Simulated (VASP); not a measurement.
# What goes wrong when the gap of Bi2S2O is computed with a bad input

Aim: see how common mistakes in a band-structure run show up, on Bi2S2O. The starting structure is a cell with measured lattice constants from the literature and the atomic positions of a computed structure of the Materials Project. The atoms were first relaxed with LDA in that cell, in a run that isn't shown, and the relaxed structure is the one below.

Main program and level: VASP 6.6.1; Kohn-Sham DFT with plane waves and PAW; LDA.

### Step 1. Set-up

It takes space group P4/nmm (No. 129, tetragonal). The conventional cell has a = 3.961 Å, b = 3.961 Å, c = 13.802 Å, α = 90.00°, β = 90.00°, γ = 90.00°. Nearest to Bi lie 4 O at 2.34 Å and 4 S at 3.10 Å. Nearest to Bi lie 5 S at 2.51 to 2.82 Å. Nearest to S lie 5 Bi at 2.51 to 3.10 Å. Nearest to S lie 4 Bi at 2.82 Å. O has 4 Bi at 2.34 Å nearest. Farther neighbours and most contacts between anions are not listed.

Coordinates:

```
Bi S O
1.0
     3.96090    0.00000    0.00000
     0.00000    3.96090    0.00000
     0.00000    0.00000   13.80240
Bi S O
4 4 2
Cartesian
  0.0000 1.9805 5.6604
  1.9805 0.0000 8.1420
  1.9805 0.0000 1.8247
  0.0000 1.9805 11.9777
  1.9805 0.0000 4.3358
  0.0000 1.9805 9.4666
  0.0000 1.9805 1.4607
  1.9805 0.0000 12.3417
  1.9805 1.9805 6.9012
  0.0000 0.0000 6.9012
```

### Step 2. Reference bands

Contents of INCAR:

```
SYSTEM = Bi2S2O
PREC = Accurate
ENCUT = 460
EDIFF = 1E-06
NELM = 100
ISMEAR = 0
SIGMA = 0.03
LREAL = .FALSE.
ALGO = Normal
GGA = CA
NBANDS = 73
LORBIT = 11
LWAVE = .FALSE.
LCHARG = .FALSE.
KPAR = 8
NCORE = 2
LASPH = .TRUE.
```

Contents of POSCAR:

```
Bi2S2O
1.0
    3.9609000000      0.0000000000      0.0000000000
    0.0000000000      3.9609000000      0.0000000000
    0.0000000000      0.0000000000     13.8024000000
Bi S O
4 4 2
Direct
    0.0000000000      0.5000000000      0.4101039799
    0.5000000000      0.0000000000      0.5898960201
    0.5000000000      0.0000000000      0.1322011462
    0.0000000000      0.5000000000      0.8677988538
    0.5000000000      0.0000000000      0.3141311140
    0.0000000000      0.5000000000      0.6858688860
    0.0000000000      0.5000000000      0.1058288057
    0.5000000000      0.0000000000      0.8941711943
    0.5000000000      0.5000000000      0.5000000000
    0.0000000000      0.0000000000      0.5000000000
```

Contents of KPOINTS:

```
Automatic mesh
0
Gamma
6 6 2
0 0 0
```

Contents of KPOINTS_OPT:

```
Line mode
8
Line-mode
Reciprocal
  0.00000000   0.00000000   0.00000000 GAMMA
  0.00000000   0.50000000   0.00000000 X

  0.00000000   0.50000000   0.00000000 X
  0.50000000   0.50000000   0.00000000 M

  0.50000000   0.50000000   0.00000000 M
  0.00000000   0.00000000   0.00000000 GAMMA

  0.00000000   0.00000000   0.00000000 GAMMA
  0.00000000   0.00000000   0.50000000 Z

  0.00000000   0.00000000   0.50000000 Z
  0.00000000   0.50000000   0.50000000 R

  0.00000000   0.50000000   0.50000000 R
  0.50000000   0.50000000   0.50000000 A

  0.50000000   0.50000000   0.50000000 A
  0.00000000   0.00000000   0.50000000 Z

  0.00000000   0.50000000   0.00000000 X
  0.00000000   0.50000000   0.50000000 R

  0.50000000   0.50000000   0.00000000 M
  0.50000000   0.50000000   0.50000000 A
```

The projector-augmented-wave data sets are Bi_d, S and O (LDA family, release 64).

Command:

```console
mpirun -np 16 vasp_std
```

The log of the run:

```text
[banner, memory and clock lines left out]
running   16 mpi-ranks, on    1 nodes
 distrk:  each k-point on    2 cores,    8 groups
 distr:  one band on    2 cores,    1 groups

 POSCAR found type information on POSCAR BiS O
 POSCAR found :  3 types and      10 ions
 LDA part: xc-table for (Slater(with rela. corr.)+CA(PZ))
 , standard interpolation
 POSCAR, INCAR and KPOINTS ok, starting setup
 FFT: planning ... GRIDC
 FFT: planning ... GRID_SOFT
 FFT: planning ... GRID
 WAVECAR not read
 entering main loop
       N       E                     dE             d eps       ncg     rms          rms(c)
DAV:   1     0.108898732645E+04    0.10890E+04   -0.41267E+04  2928   0.137E+03
DAV:   2     0.120525512093E+03   -0.96846E+03   -0.90660E+03  2960   0.399E+02
DAV:   3    -0.495930904937E+02   -0.17012E+03   -0.16049E+03  3402   0.176E+02
DAV:   4    -0.608102531611E+02   -0.11217E+02   -0.11026E+02  3488   0.457E+01
DAV:   5    -0.612557005738E+02   -0.44545E+00   -0.44500E+00  3687   0.930E+00    0.149E+01
DAV:   6    -0.556743144169E+02    0.55814E+01   -0.13170E+01  4159   0.256E+01    0.821E+00
DAV:   7    -0.554801171288E+02    0.19420E+00   -0.32323E+00  3408   0.692E+00    0.540E+00
DAV:   8    -0.554395407100E+02    0.40576E-01   -0.82602E-01  3502   0.292E+00    0.153E+00
DAV:   9    -0.554315368974E+02    0.80038E-02   -0.47530E-02  4088   0.107E+00    0.299E-01
DAV:  10    -0.554310943763E+02    0.44252E-03   -0.11086E-02  3599   0.497E-01    0.140E-01
DAV:  11    -0.554310417058E+02    0.52671E-04   -0.99619E-04  3904   0.123E-01    0.620E-02
DAV:  12    -0.554310506505E+02   -0.89447E-05   -0.20611E-04  3671   0.498E-02    0.238E-02
DAV:  13    -0.554310478692E+02    0.27813E-05   -0.20908E-05  3040   0.168E-02    0.108E-02
DAV:  14    -0.554310477751E+02    0.94042E-07   -0.40813E-06  3015   0.789E-03
   1 F= -.55431048E+02 E0= -.55431048E+02  d E =-.166241E-24
 Start KPOINTS_OPT (optional k-point list driver)
k-point batch [1-20\72]
       N       E                     dE             ncg
DAV:   1     0.863011600544E+04   -0.33187E+05     2928
DAV:   2    -0.104284149759E+05   -0.19059E+05     2944
DAV:   3    -0.137135973693E+05   -0.32852E+04     3413
DAV:   4    -0.139226909040E+05   -0.20909E+03     3472
DAV:   5    -0.139308692835E+05   -0.81784E+01     3832
DAV:   6    -0.139311539885E+05   -0.28471E+00     4256
DAV:   7    -0.139311593605E+05   -0.53720E-02     4096
DAV:   8    -0.139311594826E+05   -0.12217E-03     4264
DAV:   9    -0.139311594846E+05   -0.19320E-05     2512
DAV:  10    -0.139311594849E+05   -0.33698E-06     2040
[...]
k-point batch [61-72\72]
       N       E                     dE             ncg
DAV:   1     0.169863886007E+05   -0.29832E+05     1776
DAV:   2     0.559460139267E+04   -0.11392E+05     1776
DAV:   3     0.367303231499E+04   -0.19216E+04     2078
DAV:   4     0.355420553903E+04   -0.11883E+03     2088
DAV:   5     0.354944295191E+04   -0.47626E+01     2400
DAV:   6     0.354931198361E+04   -0.13097E+00     2520
DAV:   7     0.354930935371E+04   -0.26299E-02     2576
DAV:   8     0.354930929558E+04   -0.58134E-04     2503
DAV:   9     0.354930929443E+04   -0.11502E-05     1568
DAV:  10     0.354930929424E+04   -0.18727E-06     1278
```

It took 90 s on 16 MPI ranks of AMD EPYC 7R43, shared host; peak memory 4.8 GiB.

The logs omit lines about the potential files and the build; timing stands in the text.

OUTCAR, selected parts (step 2):

```text
ion  position               nearest neighbor table
   1  0.000  0.500  0.410-   9 2.34  10 2.34  10 2.34   9 2.34   5 3.10   5 3.10   5 3.10   5 3.10
                             2 3.74   2 3.74   2 3.74   2 3.74
   2  0.500  0.000  0.590-   9 2.34  10 2.34   9 2.34  10 2.34   6 3.10   6 3.10   6 3.10   6 3.10
                             1 3.74   1 3.74   1 3.74   1 3.74
   3  0.500  0.000  0.132-   5 2.51   7 2.82   7 2.82   7 2.82   7 2.82   8 3.29
   4  0.000  0.500  0.868-   6 2.51   8 2.82   8 2.82   8 2.82   8 2.82   7 3.29
   5  0.500  0.000  0.314-   3 2.51   1 3.10   1 3.10   1 3.10   1 3.10
   6  0.000  0.500  0.686-   4 2.51   2 3.10   2 3.10   2 3.10   2 3.10
   7  0.000  0.500  0.106-   3 2.82   3 2.82   3 2.82   3 2.82   4 3.29
   8  0.500  0.000  0.894-   4 2.82   4 2.82   4 2.82   4 2.82   3 3.29
   9  0.500  0.500  0.500-   1 2.34   2 2.34   2 2.34   1 2.34
  10  0.000  0.000  0.500-   1 2.34   2 2.34   1 2.34   2 2.34

  LATTYP: Found a simple tetragonal cell.
 ALAT       =     3.9609000000
 C/A-ratio  =     3.4846625767

 Subroutine GETGRP returns: Found 16 space group operations
 (whereof  8 operations were pure point group operations)

The static configuration has the point symmetry D_2d.
 The point group associated with its full space group is D_4h.

 Found     20 irreducible k-points:

   k-points           NKPTS =     20   k-points in BZ     NKDIM =     20   number of bands    NBANDS=     73

   dimension x,y,z NGX =    28 NGY =   28 NGZ =   98
   dimension x,y,z NGXF=    56 NGYF=   56 NGZF=  196

   ENCUT  =  460.0 eV  33.81 Ry    5.81 a.u.   6.93  6.93 24.14*2*pi/ulx,y,z

   NELECT =      96.0000    total number of electrons

 k-points in reciprocal lattice and weights: Automatic mesh
   0.00000000  0.00000000  0.00000000       0.014
   0.16666667  0.00000000  0.00000000       0.056
   0.33333333  0.00000000  0.00000000       0.056
   0.50000000  0.00000000  0.00000000       0.028
   0.16666667  0.16666667  0.00000000       0.056
   0.33333333  0.16666667  0.00000000       0.111
   0.50000000  0.16666667  0.00000000       0.056
   0.33333333  0.33333333  0.00000000       0.056
   0.50000000  0.33333333  0.00000000       0.056
[...]
0.50000000  0.33333333  0.50000000       0.056
   0.50000000  0.50000000  0.50000000       0.014

 average (electrostatic) potential at core
       1-104.9037       2-104.9037       3-105.2330       4-105.2330       5 -85.1306
       6 -85.1306       7 -85.7214       8 -85.7214       9 -70.0119      10 -70.0119

 E-fermi :   5.8483

 k-point     1 :       0.0000    0.0000    0.0000
  band No.  band energies     occupation
    ...
     44       4.4649      2.00000
     45       4.6388      2.00000
     46       4.8032      2.00000
     47       4.8741      2.00000
     48       4.8741      2.00000
     49       6.9586      0.00000
     50       7.7251      0.00000
     51       9.5190      0.00000
     52       9.6603      0.00000
     53       9.6603      0.00000
    ...

 k-point     2 :       0.1667    0.0000    0.0000
  band No.  band energies     occupation
    ...
     44       4.5736      2.00000
     45       4.6193      2.00000
     46       4.7916      2.00000
     47       4.9268      2.00000
     48       4.9284      2.00000
     49       7.8448      0.00000
     50       8.2110      0.00000
     51       8.8757      0.00000
     52       9.0662      0.00000
     53       9.2784      0.00000
    ...

 k-point     3 :       0.3333    0.0000    0.0000
  band No.  band energies     occupation
    ...
     44       4.7902      2.00000
     45       4.8753      2.00000
     46       4.9984      2.00000
     47       5.1494      2.00000
     48       5.2409      2.00000
     49       7.3464      0.00000
     50       7.6518      0.00000
     51       7.7402      0.00000
     52       8.0622      0.00000
     53       8.5085      0.00000
    ...

  Total       -4.5323567     -4.5323567     -2.4675402      0.0000000      0.0000000      0.0000000
  in kB      -33.5345360    -33.5345360    -18.2571274      0.0000000      0.0000000      0.0000000
  external PRESSURE =     -28.4420664 kB  Pullay stress =       0.0000000 kB

  energy-cutoff  :      460.00
  volume of cell :      216.54
      direct lattice vectors                 reciprocal lattice vectors
     3.960900000  0.000000000  0.000000000     0.252467873  0.000000000  0.000000000
     0.000000000  3.960900000  0.000000000     0.000000000  0.252467873  0.000000000
     0.000000000  0.000000000 13.802400000     0.000000000  0.000000000  0.072451168

 POSITION                                       TOTAL-FORCE (eV/Angst)
 -----------------------------------------------------------------------------------
      0.00000      1.98045      5.66042        -0.000000      0.000000     -0.005613
      1.98045      0.00000      8.14198        -0.000000      0.000000      0.005613
      1.98045      0.00000      1.82469        -0.000000      0.000000      0.012838
      0.00000      1.98045     11.97771        -0.000000      0.000000     -0.012838
      1.98045      0.00000      4.33576        -0.000000     -0.000000      0.008611
      0.00000      1.98045      9.46664        -0.000000      0.000000     -0.008611
      0.00000      1.98045      1.46069        -0.000000      0.000000      0.005961
      1.98045      0.00000     12.34171         0.000000     -0.000000     -0.005961
      1.98045      1.98045      6.90120         0.000000     -0.000000      0.000000
      0.00000      0.00000      6.90120        -0.000000      0.000000      0.000000
 -----------------------------------------------------------------------------------
    total drift:                                0.000000      0.000000     -0.000000

  FREE ENERGIE OF THE ION-ELECTRON SYSTEM (eV)
  ---------------------------------------------------
  free  energy   TOTEN  =       -55.4310477751 eV

  energy  without entropy=      -55.4310477751  energy(sigma->0) =      -55.43104778

 total charge
# of ion       s       p       d       tot
------------------------------------------
    1        1.637   0.877  10.010  12.524
    2        1.637   0.877  10.010  12.524
    3        1.612   1.078   9.977  12.667
    4        1.612   1.078   9.977  12.667
    5        1.351   2.339   0.000   3.690
    6        1.351   2.339   0.000   3.690
    7        1.358   2.315   0.000   3.673
    8        1.358   2.315   0.000   3.673
    9        1.575   3.380   0.000   4.955
   10        1.575   3.380   0.000   4.955
--------------------------------------------------
tot         15.066  19.979  39.973  75.018

[... 3 further parts left out ...]
```

Spin-orbit coupling is off here; with elements this heavy it can split and shift levels by tenths of an eV, and by up to about 1 eV where a band edge is a 6p state. At this level the cell is under a tension of 2.8 GPa, so at these settings it is away from equilibrium.

The reference gap is 0.911 eV.

### Step 3. Bands with a wide metal-type smearing

A slip made on purpose: a wide metal-type smearing. Against step 2 the input has ISMEAR = 1 and SIGMA = 1 (also changed: NELM).

INCAR: that of step 2 with these lines changed.

```diff
@@ -4,5 +4,5 @@
 EDIFF = 1E-06
-NELM = 100
-ISMEAR = 0
-SIGMA = 0.03
+NELM = 60
+ISMEAR = 1
+SIGMA = 1
 LREAL = .FALSE.
```

POSCAR is that of step 2.

KPOINTS is that of step 2.

KPOINTS_OPT is that of step 2.

Command:

```console
mpirun -np 16 vasp_std
```

The log of the run:

```text
[... set-up lines as in an earlier step ...]
 entering main loop
       N       E                     dE             d eps       ncg     rms          rms(c)
DAV:   1     0.108897271450E+04    0.10890E+04   -0.41267E+04  2928   0.137E+03
DAV:   2     0.120574665304E+03   -0.96840E+03   -0.90740E+03  2960   0.399E+02
DAV:   3    -0.495003642633E+02   -0.17008E+03   -0.16046E+03  3402   0.176E+02
DAV:   4    -0.606886799191E+02   -0.11188E+02   -0.11007E+02  3488   0.457E+01
[...]
DAV:  12    -0.551712452662E+02    0.42865E-04   -0.15388E-04  3679   0.500E-02    0.306E-02
DAV:  13    -0.551712520255E+02   -0.67593E-05   -0.45093E-05  3256   0.257E-02    0.135E-02
DAV:  14    -0.551712520997E+02   -0.74157E-07   -0.44127E-06  3143   0.947E-03
   1 F= -.55171252E+02 E0= -.55388608E+02  d E =0.652066E+00
 Start KPOINTS_OPT (optional k-point list driver)
k-point batch [1-20\72]
       N       E                     dE             ncg
DAV:   1     0.862156862260E+04   -0.33195E+05     2928
DAV:   2    -0.104344754639E+05   -0.19056E+05     2944
DAV:   3    -0.137190049216E+05   -0.32845E+04     3406
DAV:   4    -0.139281619312E+05   -0.20916E+03     3464
[...]
DAV:   8    -0.139366493152E+05   -0.13233E-03     4240
DAV:   9    -0.139366493172E+05   -0.20106E-05     2552
DAV:  10    -0.139366493175E+05   -0.32780E-06     2080
[...]
k-point batch [61-72\72]
       N       E                     dE             ncg
DAV:   1     0.169811813907E+05   -0.29838E+05     1776
DAV:   2     0.558722768949E+04   -0.11394E+05     1784
DAV:   3     0.366871987722E+04   -0.19185E+04     2078
DAV:   4     0.355075979888E+04   -0.11796E+03     2080
[...]
DAV:   8     0.354587853029E+04   -0.53513E-04     2487
DAV:   9     0.354587852918E+04   -0.11101E-05     1608
DAV:  10     0.354587852898E+04   -0.19693E-06     1270
```

Elapsed: 72 s, on 16 MPI ranks; peak memory 4.9 GiB.

From OUTCAR (step 3):

```text
  Total       -5.4159790     -5.4159790     -3.1140884      0.0000000      0.0000000      0.0000000
  in kB      -40.0723849    -40.0723849    -23.0408852      0.0000000      0.0000000      0.0000000
  external PRESSURE =     -34.3952183 kB  Pullay stress =       0.0000000 kB

 POSITION                                       TOTAL-FORCE (eV/Angst)
 -----------------------------------------------------------------------------------
      0.00000      1.98045      5.66042        -0.000000      0.000000      0.014095
      1.98045      0.00000      8.14198        -0.000000      0.000000     -0.014095
      1.98045      0.00000      1.82469         0.000000      0.000000      0.156311
      0.00000      1.98045     11.97771        -0.000000      0.000000     -0.156311
      1.98045      0.00000      4.33576        -0.000000     -0.000000     -0.080811
      0.00000      1.98045      9.46664        -0.000000      0.000000      0.080811
      0.00000      1.98045      1.46069        -0.000000      0.000000      0.003946
      1.98045      0.00000     12.34171         0.000000      0.000000     -0.003946
      1.98045      1.98045      6.90120        -0.000000     -0.000000      0.000000
      0.00000      0.00000      6.90120        -0.000000      0.000000      0.000000
 -----------------------------------------------------------------------------------
    total drift:                                0.000000      0.000000     -0.000000

  FREE ENERGIE OF THE ION-ELECTRON SYSTEM (eV)
  ---------------------------------------------------
  free  energy   TOTEN  =       -55.1712520997 eV

  energy  without entropy=      -55.8233185189  energy(sigma->0) =      -55.38860757

[... 2 parts as in an earlier step ...]

[... 1 further part left out ...]
[key lines of the parts left out:]
E-fermi :   5.8430
```

With a wide metal-type smearing the gap is 0.905 eV, -0.006 eV from the reference.

(Part 1 of 2 ends here.)

[Lines on the potential files, build, host, timing and source positions are cut from VASP's logs without a mark.]

[Logs are printed without paths, hosts, clocks, repeated set-up lines and the standing remarks that a program may print on its own settings, such as how far it seeks lower states.]

[Hosts, paths, dates, database ids (printed as entryN), source tags and the programs' standing remarks are cut or masked in the printed files.]
